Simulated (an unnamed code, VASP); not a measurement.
# CaAlF5 (C2/c) in two plane-wave programs, part 2 of 2

One calculation is typed for both programs; each brings its own data sets. How far apart do they land? The two relaxations start from unlike cells of this crystal (the structure described is the unnamed code's start), so only their ends are compared.

VASP 6.6.1 and the unnamed code.

So far: The starting structure; the unnamed code: relaxation of cell and atoms, LDA.

### 3. VASP: relaxation of cell and atoms, LDA

Level of this step: LDA; plane waves and PAW (Ca_sv, Al, F) (VASP).

Its own start cell and the same functional (in two slightly different forms), mesh and smearing now go to VASP, with its own data sets.

Lines of VASP's logs that name or quote its potential files are left out.

INCAR reads:

```
SYSTEM = CaAlF5
PREC = Accurate
ENCUT = 600
EDIFF = 1E-07
NELM = 120
ISMEAR = -1
SIGMA = 0.01
LREAL = .FALSE.
ALGO = Normal
GGA = PW92
NBANDS = 62
LORBIT = 11
LWAVE = .FALSE.
LCHARG = .FALSE.
ISIF = 3
IBRION = 2
NSW = 80
EDIFFG = -0.005
LASPH = .TRUE.
GGA_COMPAT = .FALSE.
NELMIN = 4
EFERMI = MIDGAP
KPAR = 4
```

POSCAR reads:

```
CaAlF5
1.0
    4.3026849625     -3.1038025140     -0.0015115469
    4.3026849625      3.1038025140     -0.0015115469
   -3.0416265027      0.0000000000      6.5411937877
Ca Al F
2 2 10
Direct
    0.5465528682      0.4534471277      0.7500000753
    0.4534471318      0.5465528642      0.2500000753
    0.0000000000      0.9999999959      0.0000000753
    0.0000000000      0.9999999959      0.5000000753
    0.2025741052      0.2444686166      0.1153860638
    0.7555313793      0.7974258907      0.3846140869
    0.7974258948      0.7555313752      0.8846140868
    0.2444686207      0.2025741011      0.6153860638
    0.0629933579      0.9370066380      0.2500000753
    0.9370066421      0.0629933538      0.7500000753
    0.2720585198      0.7000959266      0.5281494754
    0.2999040693      0.7279414762      0.9718506752
    0.7279414802      0.2999040653      0.4718506752
    0.7000959306      0.2720585157      0.0281494755
```

KPOINTS reads:

```
Automatic mesh
0
Gamma
6 6 4
0 0 0
```

The projector-augmented-wave data sets are Ca_sv, Al and F (LDA family, release 64).

Command:

```
> mpirun -np 4 vasp_std
```

Numbers of over 12 decimals in the logs are rounded to 6 here.

What it wrote:

```text
[banner, memory and clock lines left out]
running    4 mpi-ranks, on    1 nodes
 distrk:  each k-point on    1 cores,    4 groups
 distr:  one band on    1 cores,    1 groups

 POSCAR found type information on POSCAR CaAlF
 POSCAR found :  3 types and      14 ions
|                                                                             |
|               ----> ADVICE to this user running VASP <----                  |
|                                                                             |
|     You enforced a specific xc type in the INCAR file but a different       |
|     [... a line on the potential file left out ...]
|     I HOPE YOU KNOW WHAT YOU ARE DOING!                                     |
|                                                                             |

 LDA part: xc-table for (Slater(with rela. corr.)+PW92), standard interpolation
 POSCAR, INCAR and KPOINTS ok, starting setup
 FFT: planning ... GRIDC
 FFT: planning ... GRID_SOFT
 FFT: planning ... GRID
 WAVECAR not read
 entering main loop
       N       E                     dE             d eps       ncg     rms          rms(c)
DAV:   1     0.960352247813E+03    0.96035E+03   -0.56818E+04  5836   0.170E+03
DAV:   2    -0.198456339423E+02   -0.98020E+03   -0.94833E+03  6988   0.441E+02
DAV:   3    -0.926111544486E+02   -0.72766E+02   -0.72418E+02  7232   0.127E+02
DAV:   4    -0.954352586923E+02   -0.28241E+01   -0.28179E+01  9562   0.184E+01
DAV:   5    -0.955008654936E+02   -0.65607E-01   -0.65597E-01  7578   0.249E+00    0.163E+01
DAV:   6    -0.895219439636E+02    0.59789E+01   -0.26257E+01  6654   0.214E+01    0.629E+00
DAV:   7    -0.894060915132E+02    0.11585E+00   -0.81712E-01  7198   0.442E+00    0.335E+00
DAV:   8    -0.893380568761E+02    0.68035E-01   -0.11729E-01  7136   0.227E+00    0.707E-01
DAV:   9    -0.893354468478E+02    0.26100E-02   -0.16485E-02  7730   0.844E-01    0.202E-01
DAV:  10    -0.893365248698E+02   -0.10780E-02   -0.66117E-03  6896   0.444E-01    0.156E-01
DAV:  11    -0.893364982226E+02    0.26647E-04   -0.31159E-03  6820   0.385E-01    0.701E-02
DAV:  12    -0.893364791281E+02    0.19094E-04   -0.35007E-04  6378   0.111E-01    0.468E-02
DAV:  13    -0.893364502245E+02    0.28904E-04   -0.22985E-04  6662   0.858E-02    0.754E-03
DAV:  14    -0.893364517377E+02   -0.15131E-05   -0.23083E-05  6944   0.248E-02    0.642E-03
DAV:  15    -0.893364520771E+02   -0.33943E-06   -0.14943E-06  8018   0.652E-03    0.618E-03
DAV:  16    -0.893364514878E+02    0.58929E-06   -0.44331E-06  6536   0.133E-02    0.128E-03
DAV:  17    -0.893364514988E+02   -0.11001E-07   -0.56555E-07  5806   0.376E-03
   1 F= -.89336451E+02 E0= -.89336451E+02  d E =-.893365E+02
 curvature:   0.00 expect dE= 0.000E+00 dE for cont linesearch  0.000E+00
 trial: gam= 0.00000 g(F)=  0.424E-05 g(S)=  0.609E-04 ort = 0.000E+00 (trialstep = 0.100E+01)
 search vector abs. value=  0.651E-04
 bond charge predicted
       N       E                     dE             d eps       ncg     rms          rms(c)
DAV:   1    -0.893370414210E+02   -0.58993E-03   -0.13506E-02  6650   0.628E-01    0.187E-01
DAV:   2    -0.893365133145E+02    0.52811E-03   -0.23749E-03  6910   0.219E-01    0.414E-02
DAV:   3    -0.893364817848E+02    0.31530E-04   -0.76927E-05  7380   0.510E-02    0.165E-02
DAV:   4    -0.893364751792E+02    0.66056E-05   -0.22928E-05  9536   0.220E-02    0.493E-03
DAV:   5    -0.893364754890E+02   -0.30982E-06   -0.21616E-06  7772   0.644E-03    0.275E-03
DAV:   6    -0.893364756814E+02   -0.19246E-06   -0.67842E-07  7888   0.330E-03    0.599E-04
DAV:   7    -0.893364756889E+02   -0.75161E-08   -0.50766E-08  3824   0.130E-03
   2 F= -.89336476E+02 E0= -.89336476E+02  d E =-.241901E-04
 trial-energy change:   -0.000024  1 .order   -0.000022   -0.000065    0.000021
 step:   0.7805(harm=  0.7530)  dis= 0.00012  next Energy=   -89.336478 (dE=-0.265E-04)
 bond charge predicted
       N       E                     dE             d eps       ncg     rms          rms(c)
DAV:   1    -0.893365049245E+02   -0.29243E-04   -0.65011E-04  6664   0.138E-01    0.410E-02
DAV:   2    -0.893364795294E+02    0.25395E-04   -0.11455E-04  6888   0.480E-02    0.913E-03
DAV:   3    -0.893364779955E+02    0.15339E-05   -0.37118E-06  7402   0.112E-02    0.367E-03
DAV:   4    -0.893364776613E+02    0.33418E-06   -0.10648E-06  7376   0.483E-03    0.101E-03
DAV:   5    -0.893364776764E+02   -0.15087E-07   -0.12837E-07  4604   0.155E-03
   3 F= -.89336478E+02 E0= -.89336478E+02  d E =-.261776E-04
 curvature:  -0.37 expect dE=-0.425E-05 dE for cont linesearch -0.584E-07
 trial: gam= 0.22451 g(F)=  0.102E-04 g(S)=  0.124E-05 ort =-0.320E-05 (trialstep = 0.956E+00)
 search vector abs. value=  0.133E-04
 reached required accuracy - stopping structural energy minimisation
```

OUTCAR, selected parts (step 3):

```text
ion  position               nearest neighbor table
   1  0.547  0.453  0.750-   7 2.16   8 2.16  11 2.24  12 2.24  13 2.31  14 2.31  10 2.42
   2  0.453  0.547  0.250-   6 2.16   5 2.16  14 2.24  13 2.24  12 2.31  11 2.31   9 2.42
   3  0.000  1.000  0.000-   7 1.75   5 1.75  12 1.80  14 1.80   9 1.85  10 1.85
   4  0.000  1.000  0.500-   6 1.75   8 1.75  11 1.80  13 1.80  10 1.85   9 1.85
   5  0.203  0.244  0.115-   3 1.75   2 2.16
   6  0.756  0.797  0.385-   4 1.75   2 2.16
   7  0.797  0.756  0.885-   3 1.75   1 2.16
   8  0.244  0.203  0.615-   4 1.75   1 2.16
   9  0.063  0.937  0.250-   3 1.85   4 1.85   2 2.42
  10  0.937  0.063  0.750-   4 1.85   3 1.85   1 2.42
  11  0.272  0.700  0.528-   4 1.80   1 2.24   2 2.31
  12  0.300  0.728  0.972-   3 1.80   1 2.24   2 2.31
  13  0.728  0.300  0.472-   4 1.80   2 2.24   1 2.31
  14  0.700  0.272  0.028-   3 1.80   2 2.24   1 2.31

  LATTYP: Found a base centered monoclinic cell.
 ALAT       =     8.6053704560
 B/A-ratio  =     0.7213640667
 C/A-ratio  =     0.8382888339
 COS(beta)  =    -0.4219593251

 Subroutine GETGRP returns: Found  4 space group operations
 (whereof  2 operations were pure point group operations)

The static configuration has the point symmetry S_2 .
 The point group associated with its full space group is C_2h.

 Found     47 irreducible k-points:

   k-points           NKPTS =     47   k-points in BZ     NKDIM =     47   number of bands    NBANDS=     62

   dimension x,y,z NGX =    42 NGY =   42 NGZ =   60
   dimension x,y,z NGXF=    84 NGYF=   84 NGZF=  120

   ENCUT  =  600.0 eV  44.10 Ry    6.64 a.u.  10.60 10.60 14.41*2*pi/ulx,y,z

   NELECT =      96.0000    total number of electrons

 k-points in reciprocal lattice and weights: Automatic mesh
   0.00000000  0.00000000  0.00000000       0.007
   0.16666667 -0.00000000 -0.00000000       0.028
   0.33333333 -0.00000000 -0.00000000       0.028
   0.50000000 -0.00000000  0.00000000       0.014
   0.16666667  0.16666667  0.00000000       0.014
   0.33333333  0.16666667 -0.00000000       0.028
   0.50000000  0.16666667 -0.00000000       0.028
  -0.33333333  0.16666667  0.00000000       0.028
  -0.16666667  0.16666667  0.00000000       0.014
[...]
-0.33333333  0.33333333  0.50000000       0.014
   0.50000000  0.50000000  0.50000000       0.007

 average (electrostatic) potential at core
       1 -45.6250       2 -45.6250       3 -75.9221       4 -75.9221       5 -77.0245
       6 -77.0245       7 -77.0245       8 -77.0245       9 -78.4181      10 -78.4181
      11 -77.6843      12 -77.6843      13 -77.6843      14 -77.6843

 E-fermi :   2.2185

 k-point     1 :       0.0000    0.0000    0.0000
  band No.  band energies     occupation
    ...
     44      -1.8611      2.00000
     45      -1.7934      2.00000
     46      -1.7078      2.00000
     47      -1.5564      2.00000
     48      -1.4263      2.00000
     49       5.8634      0.00000
     50       7.7406      0.00000
     51       7.7591      0.00000
     52       7.9827      0.00000
     53       8.1157      0.00000
    ...

 k-point     2 :       0.1667   -0.0000   -0.0000
  band No.  band energies     occupation
    ...
     44      -1.8868      2.00000
     45      -1.8678      2.00000
     46      -1.7017      2.00000
     47      -1.5811      2.00000
     48      -1.4697      2.00000
     49       6.1646      0.00000
     50       7.7245      0.00000
     51       7.7926      0.00000
     52       7.9986      0.00000
     53       8.0308      0.00000
    ...

 k-point     3 :       0.3333   -0.0000   -0.0000
  band No.  band energies     occupation
    ...
     44      -1.9532      2.00000
     45      -1.9265      2.00000
     46      -1.8272      2.00000
     47      -1.6206      2.00000
     48      -1.5067      2.00000
     49       6.9575      0.00000
     50       7.6853      0.00000
     51       7.8804      0.00000
     52       7.9884      0.00000
     53       8.0283      0.00000
    ...

  Total       -0.0141946     -0.0023499      0.0011231      0.0000000      0.0000000     -0.0086827
  in kB       -0.1301110     -0.0215398      0.0102945      0.0000000      0.0000000     -0.0795879
  external PRESSURE =      -0.0471188 kB  Pullay stress =       0.0000000 kB

  energy-cutoff  :      600.00
  volume of cell :      174.79
      direct lattice vectors                 reciprocal lattice vectors
     4.303571196 -3.104479684 -0.001484715     0.116201220 -0.161057585  0.054033125
     4.303571196  3.104479684 -0.001484715     0.116201220  0.161057585  0.054033125
    -3.042211764  0.000000000  6.542444413     0.000052740  0.000000000  0.152872594

 POSITION                                       TOTAL-FORCE (eV/Angst)
 -----------------------------------------------------------------------------------
      2.02191     -0.28898      4.90535        -0.000000      0.002302      0.000000
      3.54302      0.28898      1.63413        -0.000000     -0.002302      0.000000
      4.30357      3.10448     -0.00148        -0.000000      0.000000      0.000000
      2.78247      3.10448      3.26974        -0.000000      0.000000     -0.000000
      1.57291      0.13008      0.75425        -0.003776      0.000038     -0.002508
      5.51313      0.13008      2.51401         0.003776      0.000038      0.002508
      3.99202     -0.13008      5.78523         0.003776     -0.000038      0.002508
      0.05180     -0.13008      4.02547        -0.003776     -0.000038     -0.002508
      3.54302      2.71347      1.63413        -0.000000      0.003422      0.000000
      2.02191     -2.71347      4.90535        -0.000000     -0.003422      0.000000
      2.57706      1.32874      3.45386         0.002732      0.002728     -0.002968
      1.46677      1.32874      6.35683        -0.002732      0.002728      0.002968
      2.98787     -1.32874      3.08561        -0.002732     -0.002728      0.002968
      4.09816     -1.32874      0.18264         0.002732     -0.002728     -0.002968
 -----------------------------------------------------------------------------------
    total drift:                                0.002466      0.000117     -0.004775

  FREE ENERGIE OF THE ION-ELECTRON SYSTEM (eV)
  ---------------------------------------------------
  free  energy   TOTEN  =       -89.3364776764 eV

  energy  without entropy=      -89.3364776764  energy(sigma->0) =      -89.33647768

 reached required accuracy - stopping structural energy minimisation

 total charge
# of ion       s       p       d       tot
------------------------------------------
    1        2.026   5.878   0.260   8.164
    2        2.026   5.878   0.260   8.164
    3        0.300   0.415   0.000   0.715
    4        0.300   0.415   0.000   0.715
    5        1.722   4.413   0.000   6.135
    6        1.722   4.413   0.000   6.135
    7        1.722   4.413   0.000   6.135
    8        1.722   4.413   0.000   6.135
    9        1.720   4.433   0.000   6.153
   10        1.720   4.433   0.000   6.153
   11        1.721   4.413   0.000   6.134
   12        1.721   4.413   0.000   6.134
   13        1.721   4.413   0.000   6.134
   14        1.721   4.413   0.000   6.134
--------------------------------------------------
tot         21.862  56.755   0.521  79.138

[... 3 further parts left out ...]
```

CONTCAR:

```
CaAlF5
   1.00000000000000
     4.3035711960296066   -3.1044796840981692   -0.0014847154658585
     4.3035711960296066    3.1044796840981692   -0.0014847154658585
    -3.0422117636841897    0.0000000000000000    6.5424444131793722
  Ca              Al              F
     2     2    10
Direct
     0.5465431123358492    0.4534568835641558    0.7500000753000009
     0.4534568876641508    0.5465431083358488    0.2500000753000009
     0.0000000000000000    0.9999999958999979    0.0000000753000009
     0.0000000000000000    0.9999999958999979    0.5000000753000009
     0.2025776015757465    0.2444785995218342    0.1153866673406187
     0.7555213963781708    0.7974223943242514    0.3846134833593849
     0.7974223984242536    0.7555213922781687    0.8846134832593830
     0.2444786036218292    0.2025775974757444    0.6153866673406188
     0.0629744989396653    0.9370254969603325    0.2500000753000009
     0.9370255010603347    0.0629744948396703    0.7500000753000009
     0.2720763261485337    0.7000840806826620    0.5281372097274154
     0.2999159152173359    0.7279236698514661    0.9718629408725864
     0.7279236738514664    0.2999159112173356    0.4718629408725864
     0.7000840846826624    0.2720763220485387    0.0281372098274172
```

The run keeps the 4 symmetry operations of its start, so it cannot find a distortion of lower symmetry.

### 4. Side by side

Known differences besides the potentials themselves: the cutoff is 420 eV in the unnamed code and 600 eV in VASP; VASP's log shows a relativistic correction to its local exchange, the unnamed code's none; the unnamed code adds a Pulay correction to the stress that steers its cell, VASP none. Total energies have different zeros and are not compared.

Compared:

```
                                         quantity  unnamed   VASP  difference
                                      volume (Å³)  174.54  174.79     -0.14 %
edge a after relaxation, in the typed setting (Å)   5.300   5.306     -0.12 %
edge c after relaxation, in the typed setting (Å)   7.221   7.215     +0.09 %
```

### 5. Results

```json
{"difference in volume (relaxation of cell and atoms, LDA)": "-0.14 %"}
```

The difference in volume is -0.14 % (relaxation of cell and atoms, LDA), within the 1.2 % picked in this series as the mark of a large difference, as far as the stopping tolerances let one tell. Such differences can come from data sets, numerical settings and the points named under the comparisons, not from the functional's error against experiment.

[Lines on the potential files, build, host, timing and source positions are cut from VASP's logs without a mark.]

[Logs are printed without paths, hosts, clocks, repeated set-up lines and the standing remarks that a program may print on its own settings, such as how far it seeks lower states.]

[Hosts, paths, dates, database ids (printed as entryN), source tags and the programs' standing remarks are cut or masked in the printed files.]

[VASP runs that did not converge can be left out without a line of their own.]
